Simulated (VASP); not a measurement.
# ScBiTeSe (P4/mmm) in VASP: single point with PBE

Aim: the single point of ScBiTeSe with PBE.

Everything below comes from runs of VASP 6.6.1. Logs are shortened: lines on timing, memory, paths and dates and some standing lists are left out, and cuts for length are marked.

## (1) The cell of the first run

It takes space group P4/mmm (No. 123, tetragonal). Conventional cell: a = 4.776 Å, b = 4.776 Å, c = 6.664 Å, α = 90.00°, β = 90.00°, γ = 90.00°. Sc (site symmetry 4/mmm) has 2 Te at 3.33 Å and 4 Se at 3.38 Å within 4.4 Å. Within 4.4 Å of Bi (site symmetry 4/mmm) lie 2 Se at 3.33 Å and 4 Te at 3.38 Å. Te (site symmetry 4/mmm) has 2 Sc at 3.33 Å and 4 Bi at 3.38 Å within 4.4 Å. Se (site symmetry 4/mmm) has 2 Bi at 3.33 Å and 4 Sc at 3.38 Å within 4.4 Å.

## (2) Single point, PBE (Tl replaced by Sc, lengths x 1.027, strained)

File INCAR:

```
PREC = Accurate
ENCUT = 520
EDIFF = 1E-6
ISMEAR = 0
SIGMA = 0.1
LREAL = False
LASPH = True
NELM = 100
ALGO = Normal
ISIF = 2
LWAVE = False
LCHARG = False
GGA = PE
NBANDS = 27
```

File KPOINTS:

```
regular mesh
0
Gamma
  10 10 6
```

File POSCAR:

```
ScBiTeSe
1.0
    4.7764668508      0.0000000000      0.0000000000
    0.0000000000      4.7764668508      0.0000000000
    0.0000000000      0.0000000000      6.6640941871
Sc Bi Te Se
1 1 1 1
Direct
    0.0000000000      0.0000000000      0.0000000000
    0.5000000000      0.5000000000      0.5000000000
    0.0000000000      0.0000000000      0.5000000000
    0.5000000000      0.5000000000      0.0000000000
```

Potentials or basis: VASP PAW PBE potentials, release 64 (Sc_sv, Bi_d, Te, Se).

Started as:

```bash
cat potpaw_PBE.64/Sc_sv/POTCAR potpaw_PBE.64/Bi_d/POTCAR potpaw_PBE.64/Te/POTCAR potpaw_PBE.64/Se/POTCAR > POTCAR
mpirun -np 1 vasp_std > vasp.out
```

OUTCAR:

```text
PREC = Accurate
   ENCUT = 520
   EDIFF = 1E-6
   ISMEAR = 0
   LREAL = False
   LASPH = True
   NELM = 100
   ISIF = 2
   GGA = PE

 ion  position               nearest neighbor table
   1  0.000  0.000  0.000-   3 3.33   3 3.33
   2  0.500  0.500  0.500-   4 3.33   4 3.33   3 3.38   3 3.38   3 3.38   3 3.38
   3  0.000  0.000  0.500-   1 3.33   1 3.33   2 3.38   2 3.38   2 3.38   2 3.38
   4  0.500  0.500  0.000-   2 3.33   2 3.33

  LATTYP: Found a simple tetragonal cell.
 ALAT       =     4.7764668508
 C/A-ratio  =     1.3951932245

  Lattice vectors:

 A1 = (   4.7764668508,   0.0000000000,   0.0000000000)
 A2 = (   0.0000000000,   4.7764668508,   0.0000000000)
 A3 = (   0.0000000000,   0.0000000000,   6.6640941871)

Analysis of symmetry for initial positions (statically):
=====================================================================
 Subroutine PRICEL returns:
 Original cell was already a primitive cell.

 Routine SETGRP: Setting up the symmetry group for a
 simple tetragonal supercell.

 Subroutine GETGRP returns: Found 16 space group operations
 (whereof 16 operations were pure point group operations)
 out of a pool of 16 trial point group operations.

The static configuration has the point symmetry D_4h.

Analysis of symmetry for dynamics (positions and initial velocities):
=====================================================================
 Subroutine PRICEL returns:
 Original cell was already a primitive cell.

 Routine SETGRP: Setting up the symmetry group for a
 simple tetragonal supercell.

 Subroutine GETGRP returns: Found 16 space group operations
 (whereof 16 operations were pure point group operations)
 out of a pool of 16 trial point group operations.

The dynamic configuration has the point symmetry D_4h.

 Subroutine INISYM returns: Found 16 space group operations
 (whereof 16 operations are pure point group operations),
 and found     1 'primitive' translations

----------------------------------------------------------------------------------------

                                     Primitive cell

  volume of cell :     152.0389

  direct lattice vectors                    reciprocal lattice vectors
     4.776466851  0.000000000  0.000000000     0.209359770  0.000000000  0.000000000
     0.000000000  4.776466851  0.000000000     0.000000000  0.209359770  0.000000000
     0.000000000  0.000000000  6.664094187     0.000000000  0.000000000  0.150057903

  length of vectors
     4.776466851  4.776466851  6.664094187     0.209359770  0.209359770  0.150057903

  position of ions in fractional coordinates (direct lattice)
     0.000000000  0.000000000  0.000000000
     0.500000000  0.500000000  0.500000000
     0.000000000  0.000000000  0.500000000
     0.500000000  0.500000000  0.000000000

  ion indices of the primitive-cell ions
   primitive index   ion index
                 1           1
                 2           2
                 3           3
                 4           4

----------------------------------------------------------------------------------------

 KPOINTS: regular mesh

Automatic generation of k-mesh.
 Grid dimensions read from file:
 generate k-points for:   10   10    6

 Generating k-lattice:

  Cartesian coordinates                     Fractional coordinates (reciprocal lattice)
     0.020935977  0.000000000  0.000000000     0.100000000  0.000000000  0.000000000
     0.000000000  0.020935977  0.000000000     0.000000000  0.100000000  0.000000000
     0.000000000  0.000000000  0.025009651     0.000000000  0.000000000  0.166666667

  Length of vectors
     0.020935977  0.020935977  0.025009651

  Shift w.r.t. Gamma in fractional coordinates (k-lattice)
     0.000000000  0.000000000  0.000000000

 Subroutine IBZKPT returns following result:
 ===========================================

 Found     84 irreducible k-points:

 Following reciprocal coordinates:
            Coordinates               Weight
  0.000000  0.000000  0.000000      1.000000
  0.100000  0.000000  0.000000      4.000000
  0.200000  0.000000  0.000000      4.000000
  0.300000  0.000000  0.000000      4.000000
  0.400000  0.000000  0.000000      4.000000
  0.500000  0.000000  0.000000      2.000000
[... 16 lines left out ...]
  0.100000  0.000000  0.166667      8.000000
  0.200000  0.000000  0.166667      8.000000
 [... further k-points ...]
   k-points           NKPTS =     84   k-points in BZ     NKDIM =     84   number of bands    NBANDS=     27
   number of dos      NEDOS =    301   number of ions     NIONS =      4
   total plane-waves  NPLWV =  64800
   dimension x,y,z NGX =    36 NGY =   36 NGZ =   50
   dimension x,y,z NGXF=    72 NGYF=   72 NGZF=  100
   ions per type =               1   1   1   1
   NGX,Y,Z   is equivalent  to a cutoff of  12.53, 12.53, 12.47 a.u.
   NGXF,Y,Z  is equivalent  to a cutoff of  25.06, 25.06, 24.95 a.u.
 SYSTEM =  unknown system
   PREC   = accura    normal or accurate (medium, high low for compatibility)
   ISTART =      0    job   : 0-new  1-cont  2-samecut
   ICHARG =      2    charge: 1-file 2-atom 10-const
   ISPIN  =      1    spin polarized calculation?
   LNONCOLLINEAR =      F non collinear calculations
   LSORBIT =      F    spin-orbit coupling
   LASPH  =      T    aspherical Exc in radial PAW
   ENCUT  =  520.0 eV  38.22 Ry    6.18 a.u.   8.88  8.88 12.39*2*pi/ulx,y,z
   NELM   =    100;   NELMIN=  2; NELMDL= -5     # of ELM steps
   EDIFF  = 0.1E-05   stopping-criterion for ELM
   LREAL  =      F    real-space projection
   EDIFFG = 0.1E-04   stopping-criterion for IOM
   NSW    =      0    number of steps for IOM
   IBRION =     -1    ionic relax: 0-MD 1-quasi-New 2-CG
   NFREE  =      0    steps in history (QN), initial steepest desc. (CG)
   ISIF   =      2    stress and relaxation
   ISYM   =      2    0-nonsym 1-usesym 2-fastsym
   POTIM  = 0.5000    time-step for ionic-motion
   TEBEG  =    0.0;   TEEND  =   0.0 temperature during run
   PSTRESS=    0.0 pullay stress
   NELECT =      38.0000    total number of electrons
   NUPDOWN=      -1.0000    fix difference up-down
   EMIN   =  10.00;   EMAX   =-10.00  energy-range for DOS
   EFERMI =   0.00;   METHOD = LEGACY
   ISMEAR =     0;   SIGMA  =   0.10  broadening in eV -4-tet -1-fermi 0-gaus
   EFERMI_NEDOS =   21; number of points for ismear=-14 and -15
   IALGO  =     38    algorithm
   IMIX   =      4    mixing-type and parameters
     AMIX     =   0.40;   BMIX     =  1.00
     AMIX_MAG =   1.60;   BMIX_MAG =  1.00
  volume/ion in A,a.u.               =      38.01       256.50
  Fermi-wavevector in a.u.,A,eV,Ry     =   1.031220  1.948722 14.468623  1.063414
  Thomas-Fermi vector in A             =   2.165357
   LORBIT       =      0    0 simple, 1 ext, 2 COOP (PROOUT), +10 PAW based schemes
   GGA     = PE    functional components
   LHFCALC =     F    Hartree Fock is set to
   AEXX    =    0.0000 exact exchange contribution
   IVDW    =     0    specifies the selected vdW correction
   LEPSILON=     F    determine dielectric tensor
   LRPA    =     F    only Hartree local field effects (RPA)
 non-spin polarized calculation
 Gauss-broadening in eV      SIGMA  =   0.10
  energy-cutoff  :      520.00
  volume of cell :      152.04
 maximum number of plane-waves:      4128
 NGX is ok and might be reduce to    36
   NGX = 17   NGY = 17   NGZ = 25

 number of electron      38.0000019 magnetization

 Free energy of the ion-electron system (eV)
  ---------------------------------------------------
  ext. energy  EPLUGINS =         0.00000000
  ---------------------------------------------------
  free energy    TOTEN  =       -17.51601238 eV

  energy without entropy =      -17.48356167  energy(sigma->0) =      -17.49978702

 E-fermi :   3.7468     XC(G=0):  -8.3867

 val. band max:        3.7436600750   @ k =   0.2000   0.1000   0.5000
 cond. band min:       3.7472936222   @ k =   0.3000   0.2000   0.0000
 fundamental gap:      0.0036335472
 Fermi energy:         3.7467926974

 k-point     1 :       0.0000    0.0000    0.0000
  band No.  band energies     occupation
      1     -47.9911      2.00000
      2     -26.5944      2.00000
      3     -26.5540      2.00000
      4     -26.5540      2.00000
      5     -19.5221      2.00000
      6     -19.5103      2.00000
[... 19 lines left out ...]
     26       6.0182      0.00000
     27       6.0677      0.00000

 k-point     2 :       0.1000    0.0000    0.0000
  band No.  band energies     occupation
      1     -47.9911      2.00000
      2     -26.5944      2.00000
      3     -26.5542      2.00000
      4     -26.5539      2.00000
      5     -19.5219      2.00000
      6     -19.5104      2.00000
[... 19 lines left out ...]
     26       5.7308      0.00000
     27       6.0327      0.00000

 k-point     3 :       0.2000    0.0000    0.0000
  band No.  band energies     occupation
      1     -47.9911      2.00000
      2     -26.5943      2.00000
      3     -26.5547      2.00000
      4     -26.5539      2.00000
      5     -19.5215      2.00000
      6     -19.5106      2.00000
[... 19 lines left out ...]
     26       5.0718      0.00000
     27       5.9436      0.00000

 k-point     4 :       0.3000    0.0000    0.0000
  band No.  band energies     occupation
      1     -47.9910      2.00000
      2     -26.5943      2.00000
      3     -26.5554      2.00000
      4     -26.5538      2.00000
      5     -19.5210      2.00000
      6     -19.5110      2.00000
[... 19 lines left out ...]
     26       5.2686      0.00000
     27       5.8415      0.00000
[... 516 lines left out ...]
      4     -26.5540      2.00000
      5     -19.5220      2.00000
      6     -19.5103      2.00000
[... 19 lines left out ...]
     26       5.9968      0.00000
     27       5.9968      0.00000

 k-point    23 :       0.1000    0.0000    0.1667
  band No.  band energies     occupation
      1     -47.9911      2.00000
      2     -26.5944      2.00000
      3     -26.5542      2.00000
      4     -26.5539      2.00000
      5     -19.5218      2.00000
      6     -19.5104      2.00000
[... 19 lines left out ...]
     26       5.6702      0.00000
     27       5.7101      0.00000

 k-point    24 :       0.2000    0.0000    0.1667
  band No.  band energies     occupation
      1     -47.9911      2.00000
      2     -26.5943      2.00000
      3     -26.5547      2.00000
      4     -26.5539      2.00000
      5     -19.5214      2.00000
      6     -19.5106      2.00000
[... 19 lines left out ...]
     26       5.0523      0.00000
     27       5.4036      0.00000

 [... further k-points ...]
[... 5 lines left out ...]
  --------------------------------------------------------------------------------------
  -------------------------------------------------------------------------------------
  Total       -7.4748880     -7.4748880     -8.3549541      0.0000000      0.0000000     -0.0000000
  in kB      -78.7699574    -78.7699574    -88.0440456      0.0000000      0.0000000     -0.0000000
  external PRESSURE =     -81.8613201 kB  Pullay stress =       0.0000000 kB

 VOLUME and BASIS-vectors are now :
 -----------------------------------------------------------------------------
  energy-cutoff  :      520.00
  volume of cell :      152.04
      direct lattice vectors                 reciprocal lattice vectors
     4.776466851  0.000000000  0.000000000     0.209359770  0.000000000  0.000000000
     0.000000000  4.776466851  0.000000000     0.000000000  0.209359770  0.000000000
     0.000000000  0.000000000  6.664094187     0.000000000  0.000000000  0.150057903

 POSITION                                       TOTAL-FORCE (eV/Angst)
 -----------------------------------------------------------------------------------
      0.00000      0.00000      0.00000         0.000000      0.000000      0.000000
      2.38823      2.38823      3.33205         0.000000      0.000000      0.000000
      0.00000      0.00000      3.33205         0.000000      0.000000      0.000000
      2.38823      2.38823      0.00000         0.000000      0.000000      0.000000
 -----------------------------------------------------------------------------------
    total drift:                                0.000000      0.000000      0.000000

  FREE ENERGIE OF THE ION-ELECTRON SYSTEM (eV)
  ---------------------------------------------------
  free  energy   TOTEN  =       -17.5160123843 eV

  energy  without entropy=      -17.4835616651  energy(sigma->0) =      -17.49978702
```

Run time: 8.4 min. Hardware: 1 thread of Intel Xeon Platinum 8375C at 2.90GHz (Ice Lake), shared host; peak memory 0.53 GiB.

What came out:

| Quantity | Value |
| --- | --- |
| Free energy | -17.5160 eV |
| Pressure | -8.2 GPa |
| Band gap on the k mesh | zero (bands 19 and 20 overlap by 0.99 eV) |

Stress tensor (GPa, compression positive):
```
-7.88  0.00  0.00
 0.00 -7.88  0.00
 0.00  0.00 -8.80
```

Caveat: the cell differs from its parent crystal (Tl replaced by Sc, lengths x 1.027, strained); the cell stands under tension; spin-orbit coupling is left out, which moves the levels of the heavy elements.
